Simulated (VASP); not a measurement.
**RPA total energies of AlAs**

How do cheaper functionals compare with the RPA for AlAs, and at what cost? The scan starts from a database cell, scaled to the smallest volume of the series. The cell is of the zinc-blende type, one of the forms listed for this formula. The start is a cell from a database of measured crystal structures.

Method: LDA; plane waves and PAW (As_GW, Al_GW), in the first sound run; inputs show where later runs differ, in VASP 6.6.1.

This is a report of a sequence of runs, with most program output left out.

## 1. The starting structure

The structure is cubic, space group F-43m (No. 216). Conventional cell: a = 5.506 Å, b = 5.506 Å, c = 5.506 Å, α = 90.00°, β = 90.00°, γ = 90.00°. Nearest to As lie 4 Al at 2.38 Å. Al has 4 As at 2.38 Å nearest. Farther neighbours are not listed.

Coordinates:

```
As Al
1.0
     0.00000    2.75282    2.75282
     2.75282    0.00000    2.75282
     2.75282    2.75282    0.00000
As Al
1 1
Direct
  0.75000 0.75000 0.75000
  0.00000 0.00000 0.00000
```

## 2. Orbitals, volume ratio 0.92

RPA gives no stress here, so the energy is scanned over volumes, at one cutoff and mesh. Volumes are given as ratios to a reference cell, and this first cell is that cell scaled to 0.92. Each point starts from LDA orbitals, tightly converged.

The input, INCAR:

```
SYSTEM = AlAs
PREC = Accurate
ENCUT = 300
EDIFF = 1E-08
NELM = 100
ISMEAR = 0
SIGMA = 0.05
LREAL = .FALSE.
ALGO = Normal
GGA = CA
NBANDS = 10
LORBIT = 11
LWAVE = .TRUE.
LCHARG = .FALSE.
KPAR = 4
```

The input, POSCAR:

```
AlAs
1.0
    0.0000000000      2.7528154137      2.7528154137
    2.7528154137      0.0000000000      2.7528154137
    2.7528154137      2.7528154137      0.0000000000
As Al
1 1
Direct
    0.7500000000      0.7500000000      0.7500000000
    0.0000000000      0.0000000000      0.0000000000
```

The input, KPOINTS:

```
Automatic mesh
0
Gamma
5 5 5
0 0 0
```

PAW data sets: As_GW and Al_GW (LDA family, release 64).

The run is started by

```
$ mpirun -np 4 vasp_std
```

Wall time 2 s (4 MPI ranks of AMD EPYC 7R43, shared host); peak memory 0.35 GiB.

The gap is read on the k-mesh alone, so it is an upper bound where the band edges lie off the mesh.

A gap read on the k-mesh alone can miss the band edges.

This step gave:

* free energy (TOTEN): -10.43 eV
* Fermi energy: 4.339 eV
* pressure: 6.253 GPa
* gap on the k-mesh: 1.426 eV
* least direct gap on the k-mesh: 2.541 eV

## 3. Exact exchange, volume ratio 0.92

This step: Hartree-Fock energy on LDA orbitals; plane waves and PAW (As_GW, Al_GW) (VASP 6.6.1).

The Hartree-Fock energy is evaluated once on these orbitals (ALGO = Eigenval, NELM = 1), without letting them relax. It uses the mesh of the correlation step, and the total energy is their sum.

The input, INCAR:

```
SYSTEM = AlAs
PREC = Accurate
ENCUT = 300
ISMEAR = 0
SIGMA = 0.05
LREAL = .FALSE.
GGA = CA
NBANDS = 10
ALGO = Eigenval
NELM = 1
LHFCALC = .TRUE.
AEXX = 1
ALDAC = 0
AGGAC = 0
PRECFOCK = Normal
LWAVE = .FALSE.
LCHARG = .FALSE.
```

POSCAR is that of step 2.

KPOINTS is that of step 2.

The WAVECAR or CHGCAR of an earlier step is read.

The run is started by

```
$ mpirun -np 4 vasp_std
```

It took 8.4 s on 4 MPI ranks; peak memory 0.29 GiB; 31 s of CPU time.

The k-mesh is coarse for unscreened exact exchange, which converges slowly with it.

This step gave:

| Quantity | Value |
| --- | --- |
| free energy (TOTEN) | -15.97 eV |

The Hartree-Fock energy on these orbitals is -7.9864 eV an atom.

## 4. Empty bands, volume ratio 0.92

This step: LDA; plane waves and PAW (As_GW, Al_GW) (VASP 6.6.1).

The next step needs empty bands that the ground-state run didn't converge, so the Hamiltonian is diagonalised exactly for NBANDS bands, in a single step. LOPTICS writes the k-derivatives of the orbitals (WAVEDER), which give the long-wavelength limit of the screening.

The input, INCAR:

```
SYSTEM = AlAs
PREC = Accurate
ENCUT = 300
ISMEAR = 0
SIGMA = 0.05
LREAL = .FALSE.
GGA = CA
NBANDS = 528
ALGO = Exact
NELM = 1
LWAVE = .TRUE.
LCHARG = .FALSE.
LOPTICS = .TRUE.
NEDOS = 1000
CSHIFT = 0.1
```

POSCAR is that of step 3.

KPOINTS is that of step 3.

The run is started by

```
$ mpirun -np 4 vasp_std
```

Elapsed: 4.4 s, on 4 MPI ranks; peak memory 0.42 GiB; 15 s of CPU time.

WAVECAR now holds 528 bands for 8 electrons. Its independent-particle dielectric tensor has xx, yy, zz = 12.8, 12.8, 12.8 on this mesh, which isn't tested for convergence in mesh or bands and lacks local fields.

## 5. RPA correlation, volume ratio 0.92

This step: RPA correlation on LDA orbitals; plane waves and PAW (As_GW, Al_GW) (VASP 6.6.1).

The RPA correlation energy follows from the response function on imaginary frequencies; VASP computes it for a row of response cutoffs and extrapolates.

The input, INCAR:

```
SYSTEM = AlAs
PREC = Accurate
ENCUT = 300
ISMEAR = 0
SIGMA = 0.05
LREAL = .FALSE.
GGA = CA
NBANDS = 528
ALGO = ACFDT
ENCUTGW = 160
NOMEGA = 12
PRECFOCK = Fast
LWAVE = .FALSE.
LCHARG = .FALSE.
```

POSCAR is that of step 4.

KPOINTS is that of step 4.

The run is started by

```
$ mpirun -np 4 vasp_std
```

It took 2 min on 4 MPI ranks; peak memory 1.1 GiB; 7.9 min of CPU time.

This step gave:

- RPA correlation energy: -11.27 eV

Extrapolated by the program to an infinite response cutoff, the correlation energy is -5.6372 eV an atom. With exact exchange the total is -13.6236 eV an atom.

## 6. Orbitals for comparison: HSE06, volume ratio 0.92

This step: LDA; plane waves and PAW (As_GW, Al_GW) (VASP 6.6.1).

A hybrid converges faster from good orbitals, so a cheap LDA run writes WAVECAR first.

The input, INCAR:

```
SYSTEM = AlAs
PREC = Accurate
ENCUT = 300
EDIFF = 1E-05
NELM = 100
ISMEAR = 0
SIGMA = 0.05
LREAL = .FALSE.
ALGO = Normal
GGA = CA
NBANDS = 10
LORBIT = 11
LWAVE = .TRUE.
LCHARG = .FALSE.
KPAR = 4
```

POSCAR is that of step 5.

KPOINTS is that of step 5.

The run is started by

```
$ mpirun -np 4 vasp_std
```

Elapsed: 1.6 s, on 4 MPI ranks; peak memory 0.35 GiB; 3.9 s of CPU time.

Numbers from this step:

```yaml
free_energy_toten: -10.43 eV
pressure: 6.252 GPa
```

The run ends at a pressure of 6.25 GPa.

## 7. Comparison: HSE06, volume ratio 0.92

This step: HSE06; plane waves and PAW (As_GW, Al_GW) (VASP 6.6.1).

For comparison the same cell is computed with HSE06.

The input, INCAR:

```
SYSTEM = AlAs
PREC = Accurate
ENCUT = 300
EDIFF = 1E-06
NELM = 100
ISMEAR = 0
SIGMA = 0.05
LREAL = .FALSE.
ALGO = Normal
LHFCALC = .TRUE.
AEXX = 0.25
GGA = PE
HFSCREEN = 0.2
LASPH = .TRUE.
NBANDS = 10
PRECFOCK = Fast
LWAVE = .FALSE.
LCHARG = .FALSE.
KPAR = 4
```

POSCAR is that of step 6.

KPOINTS is that of step 6.

The run starts from files that an earlier step left in the folder.

The run is started by

```
$ mpirun -np 4 vasp_std
```

Elapsed: 28 s, on 4 MPI ranks; peak memory 0.76 GiB; 1.8 min of CPU time.

The k-mesh is coarse for exact exchange; levels may shift by about 0.1 eV on a finer one. The PAW data sets were made with LDA, a small mismatch for this functional.

Numbers from this step:

* free energy (TOTEN): -10.82 eV
* Fermi energy: 4.146 eV
* gap on the k-mesh: 2.209 eV
* least direct gap on the k-mesh: 3.638 eV

Its energy is -5.4101 eV an atom, on a zero of its own.

## 8. Orbitals, volume ratio 0.96

This step: LDA; plane waves and PAW (As_GW, Al_GW) (VASP 6.6.1).

The same chain follows at a volume ratio of 0.96.

The input, INCAR:

```
SYSTEM = AlAs
PREC = Accurate
ENCUT = 300
EDIFF = 1E-08
NELM = 100
ISMEAR = 0
SIGMA = 0.05
LREAL = .FALSE.
ALGO = Normal
GGA = CA
NBANDS = 10
LORBIT = 11
LWAVE = .TRUE.
LCHARG = .FALSE.
KPAR = 4
```

The input, POSCAR:

```
AlAs
1.0
    0.0000000000      2.7921466621      2.7921466621
    2.7921466621      0.0000000000      2.7921466621
    2.7921466621      2.7921466621      0.0000000000
As Al
1 1
Direct
    0.7500000000      0.7500000000      0.7500000000
    0.0000000000      0.0000000000      0.0000000000
```

KPOINTS is that of step 7.

The run is started by

```
$ mpirun -np 4 vasp_std
```

Run time: 1.8 s. Hardware: 4 MPI ranks; peak memory 0.36 GiB.

The run ends at a pressure of 2.27 GPa.

## 9. Exact exchange, volume ratio 0.96

This step: Hartree-Fock energy on LDA orbitals; plane waves and PAW (As_GW, Al_GW) (VASP 6.6.1).

Exact exchange at this point.

The input, INCAR:

```
SYSTEM = AlAs
PREC = Accurate
ENCUT = 300
ISMEAR = 0
SIGMA = 0.05
LREAL = .FALSE.
GGA = CA
NBANDS = 10
ALGO = Eigenval
NELM = 1
LHFCALC = .TRUE.
AEXX = 1
ALDAC = 0
AGGAC = 0
PRECFOCK = Normal
LWAVE = .FALSE.
LCHARG = .FALSE.
```

POSCAR is that of step 8.

KPOINTS is that of step 8.

The WAVECAR or CHGCAR of an earlier step is read.

The run is started by

```
$ mpirun -np 4 vasp_std
```

Run time: 7.2 s. Hardware: 4 MPI ranks; peak memory 0.29 GiB.

The Hartree-Fock energy on these orbitals is -8.0321 eV an atom.

## 10. Empty bands, volume ratio 0.96

This step: LDA; plane waves and PAW (As_GW, Al_GW) (VASP 6.6.1).

The empty bands are made again, for the run that follows.

The input, INCAR:

```
SYSTEM = AlAs
PREC = Accurate
ENCUT = 300
ISMEAR = 0
SIGMA = 0.05
LREAL = .FALSE.
GGA = CA
NBANDS = 528
ALGO = Exact
NELM = 1
LWAVE = .TRUE.
LCHARG = .FALSE.
LOPTICS = .TRUE.
NEDOS = 1000
CSHIFT = 0.1
```

POSCAR is that of step 9.

KPOINTS is that of step 9.

The run is started by

```
$ mpirun -np 4 vasp_std
```

Elapsed: 4 s, on 4 MPI ranks; peak memory 0.43 GiB; 13 s of CPU time.

## 11. RPA correlation, volume ratio 0.96

This step: RPA correlation on LDA orbitals; plane waves and PAW (As_GW, Al_GW) (VASP 6.6.1).

RPA correlation at this point.

The input, INCAR:

```
SYSTEM = AlAs
PREC = Accurate
ENCUT = 300
ISMEAR = 0
SIGMA = 0.05
LREAL = .FALSE.
GGA = CA
NBANDS = 528
ALGO = ACFDT
ENCUTGW = 160
NOMEGA = 12
PRECFOCK = Fast
LWAVE = .FALSE.
LCHARG = .FALSE.
```

POSCAR is that of step 10.

KPOINTS is that of step 10.

The run is started by

```
$ mpirun -np 4 vasp_std
```

Elapsed: 2 min, on 4 MPI ranks; peak memory 1.1 GiB.

Extrapolated by the program to an infinite response cutoff, the correlation energy is -5.6282 eV an atom, +9 meV against the point before. With exact exchange the total is -13.6602 eV an atom.

## 12. Orbitals for comparison: HSE06, volume ratio 0.96

This step: LDA; plane waves and PAW (As_GW, Al_GW) (VASP 6.6.1).

Starting orbitals, as before.

The input, INCAR:

```
SYSTEM = AlAs
PREC = Accurate
ENCUT = 300
EDIFF = 1E-05
NELM = 100
ISMEAR = 0
SIGMA = 0.05
LREAL = .FALSE.
ALGO = Normal
GGA = CA
NBANDS = 10
LORBIT = 11
LWAVE = .TRUE.
LCHARG = .FALSE.
KPAR = 4
```

POSCAR is that of step 11.

KPOINTS is that of step 11.

The run is started by

```
$ mpirun -np 4 vasp_std
```

Wall time 1.6 s (4 MPI ranks); peak memory 0.35 GiB; 3.7 s of CPU time.

The run ends at a pressure of 2.27 GPa.

## 13. Comparison: HSE06, volume ratio 0.96

This step: HSE06; plane waves and PAW (As_GW, Al_GW) (VASP 6.6.1).

The comparison at this point.

The input, INCAR:

```
SYSTEM = AlAs
PREC = Accurate
ENCUT = 300
EDIFF = 1E-06
NELM = 100
ISMEAR = 0
SIGMA = 0.05
LREAL = .FALSE.
ALGO = Normal
LHFCALC = .TRUE.
AEXX = 0.25
GGA = PE
HFSCREEN = 0.2
LASPH = .TRUE.
NBANDS = 10
PRECFOCK = Fast
LWAVE = .FALSE.
LCHARG = .FALSE.
KPAR = 4
```

POSCAR is that of step 12.

KPOINTS is that of step 12.

The WAVECAR or CHGCAR of an earlier step is read.

The run is started by

```
$ mpirun -np 4 vasp_std
```

The job ended after 26 s (4 MPI ranks; peak memory 0.74 GiB).

Its energy is -5.4449 eV an atom, on a zero of its own.

## 14. Orbitals, volume ratio 0.99

This step: LDA; plane waves and PAW (As_GW, Al_GW) (VASP 6.6.1).

The same chain follows at a volume ratio of 0.99.

The input, INCAR:

```
SYSTEM = AlAs
PREC = Accurate
ENCUT = 300
EDIFF = 1E-08
NELM = 100
ISMEAR = 0
SIGMA = 0.05
LREAL = .FALSE.
ALGO = Normal
GGA = CA
NBANDS = 10
LORBIT = 11
LWAVE = .TRUE.
LCHARG = .FALSE.
KPAR = 4
```

The input, POSCAR:

```
AlAs
1.0
    0.0000000000      2.8209337086      2.8209337086
    2.8209337086      0.0000000000      2.8209337086
    2.8209337086      2.8209337086      0.0000000000
As Al
1 1
Direct
    0.7500000000      0.7500000000      0.7500000000
    0.0000000000      0.0000000000      0.0000000000
```

KPOINTS is that of step 13.

The run is started by

```
$ mpirun -np 4 vasp_std
```

It took 1.8 s on 4 MPI ranks; peak memory 0.35 GiB; 4.5 s of CPU time.

The run ends at a pressure of -0.21 GPa.

## 15. Exact exchange, volume ratio 0.99

This step: Hartree-Fock energy on LDA orbitals; plane waves and PAW (As_GW, Al_GW) (VASP 6.6.1).

The input, INCAR:

```
SYSTEM = AlAs
PREC = Accurate
ENCUT = 300
ISMEAR = 0
SIGMA = 0.05
LREAL = .FALSE.
GGA = CA
NBANDS = 10
ALGO = Eigenval
NELM = 1
LHFCALC = .TRUE.
AEXX = 1
ALDAC = 0
AGGAC = 0
PRECFOCK = Normal
LWAVE = .FALSE.
LCHARG = .FALSE.
```

POSCAR is that of step 14.

KPOINTS is that of step 14.

The run starts from files that an earlier step left in the folder.

The run is started by

```
$ mpirun -np 4 vasp_std
```

Run time: 6.8 s. Hardware: 4 MPI ranks; peak memory 0.32 GiB.

The Hartree-Fock energy on these orbitals is -8.0494 eV an atom.

## 16. Empty bands, volume ratio 0.99

This step: LDA; plane waves and PAW (As_GW, Al_GW) (VASP 6.6.1).

The input, INCAR:

```
SYSTEM = AlAs
PREC = Accurate
ENCUT = 300
ISMEAR = 0
SIGMA = 0.05
LREAL = .FALSE.
GGA = CA
NBANDS = 536
ALGO = Exact
NELM = 1
LWAVE = .TRUE.
LCHARG = .FALSE.
LOPTICS = .TRUE.
NEDOS = 1000
CSHIFT = 0.1
```

POSCAR is that of step 15.

KPOINTS is that of step 15.

The run is started by

```
$ mpirun -np 4 vasp_std
```

Elapsed: 3.8 s, on 4 MPI ranks; peak memory 0.4 GiB.

WAVECAR now holds 536 bands for 8 electrons.

## 17. RPA correlation, volume ratio 0.99

This step: RPA correlation on LDA orbitals; plane waves and PAW (As_GW, Al_GW) (VASP 6.6.1).

The input, INCAR:

```
SYSTEM = AlAs
PREC = Accurate
ENCUT = 300
ISMEAR = 0
SIGMA = 0.05
LREAL = .FALSE.
GGA = CA
NBANDS = 536
ALGO = ACFDT
ENCUTGW = 160
NOMEGA = 12
PRECFOCK = Fast
LWAVE = .FALSE.
LCHARG = .FALSE.
```

POSCAR is that of step 16.

KPOINTS is that of step 16.

The run is started by

```
$ mpirun -np 4 vasp_std
```

Wall time 2.2 min (4 MPI ranks); peak memory 1 GiB; 8.7 min of CPU time.

Extrapolated by the program to an infinite response cutoff, the correlation energy is -5.6234 eV an atom, +5 meV against the point before. With exact exchange the total is -13.6728 eV an atom.

## 18. Orbitals for comparison: HSE06, volume ratio 0.99

This step: LDA; plane waves and PAW (As_GW, Al_GW) (VASP 6.6.1).

The input, INCAR:

```
SYSTEM = AlAs
PREC = Accurate
ENCUT = 300
EDIFF = 1E-05
NELM = 100
ISMEAR = 0
SIGMA = 0.05
LREAL = .FALSE.
ALGO = Normal
GGA = CA
NBANDS = 10
LORBIT = 11
LWAVE = .TRUE.
LCHARG = .FALSE.
KPAR = 4
```

POSCAR is that of step 17.

KPOINTS is that of step 17.

The run is started by

```
$ mpirun -np 4 vasp_std
```

The job ended after 1.8 s (4 MPI ranks; peak memory 0.35 GiB; 4.3 s of CPU time).

The run ends at a pressure of -0.20 GPa.

## 19. Comparison: HSE06, volume ratio 0.99

This step: HSE06; plane waves and PAW (As_GW, Al_GW) (VASP 6.6.1).

The input, INCAR:

```
SYSTEM = AlAs
PREC = Accurate
ENCUT = 300
EDIFF = 1E-06
NELM = 100
ISMEAR = 0
SIGMA = 0.05
LREAL = .FALSE.
ALGO = Normal
LHFCALC = .TRUE.
AEXX = 0.25
GGA = PE
HFSCREEN = 0.2
LASPH = .TRUE.
NBANDS = 10
PRECFOCK = Fast
LWAVE = .FALSE.
LCHARG = .FALSE.
KPAR = 4
```

POSCAR is that of step 18.

KPOINTS is that of step 18.

The run starts from files that an earlier step left in the folder.

The run is started by

```
$ mpirun -np 4 vasp_std
```

It took 30 s on 4 MPI ranks; peak memory 0.75 GiB; 1.9 min of CPU time.

Its energy is -5.4563 eV an atom, on a zero of its own.

## 20. Orbitals, volume ratio 1.02

This step: LDA; plane waves and PAW (As_GW, Al_GW) (VASP 6.6.1).

The same chain follows at a volume ratio of 1.02.

The input, INCAR:

```
SYSTEM = AlAs
PREC = Accurate
ENCUT = 300
EDIFF = 1E-08
NELM = 100
ISMEAR = 0
SIGMA = 0.05
LREAL = .FALSE.
ALGO = Normal
GGA = CA
NBANDS = 10
LORBIT = 11
LWAVE = .TRUE.
LCHARG = .FALSE.
KPAR = 4
```

The input, POSCAR:

```
AlAs
1.0
    0.0000000000      2.8491449171      2.8491449171
    2.8491449171      0.0000000000      2.8491449171
    2.8491449171      2.8491449171      0.0000000000
As Al
1 1
Direct
    0.7500000000      0.7500000000      0.7500000000
    0.0000000000      0.0000000000      0.0000000000
```

KPOINTS is that of step 19.

The run is started by

```
$ mpirun -np 4 vasp_std
```

Elapsed: 2 s, on 4 MPI ranks; peak memory 0.35 GiB; 5.2 s of CPU time.

The run ends at a pressure of -2.32 GPa.

## 21. Exact exchange, volume ratio 1.02

This step: Hartree-Fock energy on LDA orbitals; plane waves and PAW (As_GW, Al_GW) (VASP 6.6.1).

The input, INCAR:

```
SYSTEM = AlAs
PREC = Accurate
ENCUT = 300
ISMEAR = 0
SIGMA = 0.05
LREAL = .FALSE.
GGA = CA
NBANDS = 10
ALGO = Eigenval
NELM = 1
LHFCALC = .TRUE.
AEXX = 1
ALDAC = 0
AGGAC = 0
PRECFOCK = Normal
LWAVE = .FALSE.
LCHARG = .FALSE.
```

POSCAR is that of step 20.

KPOINTS is that of step 20.

The WAVECAR or CHGCAR of an earlier step is read.

The run is started by

```
$ mpirun -np 4 vasp_std
```

Wall time 8.4 s (4 MPI ranks); peak memory 0.3 GiB.

The Hartree-Fock energy on these orbitals is -8.0544 eV an atom.

## 22. Empty bands, volume ratio 1.02

This step: LDA; plane waves and PAW (As_GW, Al_GW) (VASP 6.6.1).

The input, INCAR:

```
SYSTEM = AlAs
PREC = Accurate
ENCUT = 300
ISMEAR = 0
SIGMA = 0.05
LREAL = .FALSE.
GGA = CA
NBANDS = 556
ALGO = Exact
NELM = 1
LWAVE = .TRUE.
LCHARG = .FALSE.
LOPTICS = .TRUE.
NEDOS = 1000
CSHIFT = 0.1
```

POSCAR is that of step 21.

KPOINTS is that of step 21.

The run is started by

```
$ mpirun -np 4 vasp_std
```

Run time: 4.6 s. Hardware: 4 MPI ranks; peak memory 0.41 GiB; 16 s of CPU time.

WAVECAR now holds 556 bands for 8 electrons.

## 23. RPA correlation, volume ratio 1.02

This step: RPA correlation on LDA orbitals; plane waves and PAW (As_GW, Al_GW) (VASP 6.6.1).

The input, INCAR:

```
SYSTEM = AlAs
PREC = Accurate
ENCUT = 300
ISMEAR = 0
SIGMA = 0.05
LREAL = .FALSE.
GGA = CA
NBANDS = 556
ALGO = ACFDT
ENCUTGW = 160
NOMEGA = 12
PRECFOCK = Fast
LWAVE = .FALSE.
LCHARG = .FALSE.
```

POSCAR is that of step 22.

KPOINTS is that of step 22.

The run is started by

```
$ mpirun -np 4 vasp_std
```

The job ended after 2.4 min (4 MPI ranks; peak memory 1.1 GiB; 9.6 min of CPU time).

Extrapolated by the program to an infinite response cutoff, the correlation energy is -5.6203 eV an atom, +3 meV against the point before. With exact exchange the total is -13.6746 eV an atom.

## 24. Orbitals for comparison: HSE06, volume ratio 1.02

This step: LDA; plane waves and PAW (As_GW, Al_GW) (VASP 6.6.1).

The input, INCAR:

```
SYSTEM = AlAs
PREC = Accurate
ENCUT = 300
EDIFF = 1E-05
NELM = 100
ISMEAR = 0
SIGMA = 0.05
LREAL = .FALSE.
ALGO = Normal
GGA = CA
NBANDS = 10
LORBIT = 11
LWAVE = .TRUE.
LCHARG = .FALSE.
KPAR = 4
```

POSCAR is that of step 23.

KPOINTS is that of step 23.

The run is started by

```
$ mpirun -np 4 vasp_std
```

Wall time 1.6 s (4 MPI ranks); peak memory 0.35 GiB.

The run ends at a pressure of -2.31 GPa.

## 25. Comparison: HSE06, volume ratio 1.02

This step: HSE06; plane waves and PAW (As_GW, Al_GW) (VASP 6.6.1).

The input, INCAR:

```
SYSTEM = AlAs
PREC = Accurate
ENCUT = 300
EDIFF = 1E-06
NELM = 100
ISMEAR = 0
SIGMA = 0.05
LREAL = .FALSE.
ALGO = Normal
LHFCALC = .TRUE.
AEXX = 0.25
GGA = PE
HFSCREEN = 0.2
LASPH = .TRUE.
NBANDS = 10
PRECFOCK = Fast
LWAVE = .FALSE.
LCHARG = .FALSE.
KPAR = 4
```

POSCAR is that of step 24.

KPOINTS is that of step 24.

The WAVECAR or CHGCAR of an earlier step is read.

The run is started by

```
$ mpirun -np 4 vasp_std
```

Wall time 27 s (4 MPI ranks); peak memory 0.76 GiB.

Its energy is -5.4571 eV an atom, on a zero of its own.

(Part 1 of 2 ends here.)

[Lines on the potential files, build, host, timing and source positions are cut from VASP's logs without a mark.]

[Logs are printed without paths, hosts, clocks, repeated set-up lines and the standing remarks that a program may print on its own settings, such as how far it seeks lower states.]

[Hosts, paths, dates, database ids (printed as entryN), source tags and the programs' standing remarks are cut or masked in the printed files.]

[Pressures printed for these runs are not shown converged in the cutoff: they can be off by several GPa and have the wrong sign.]
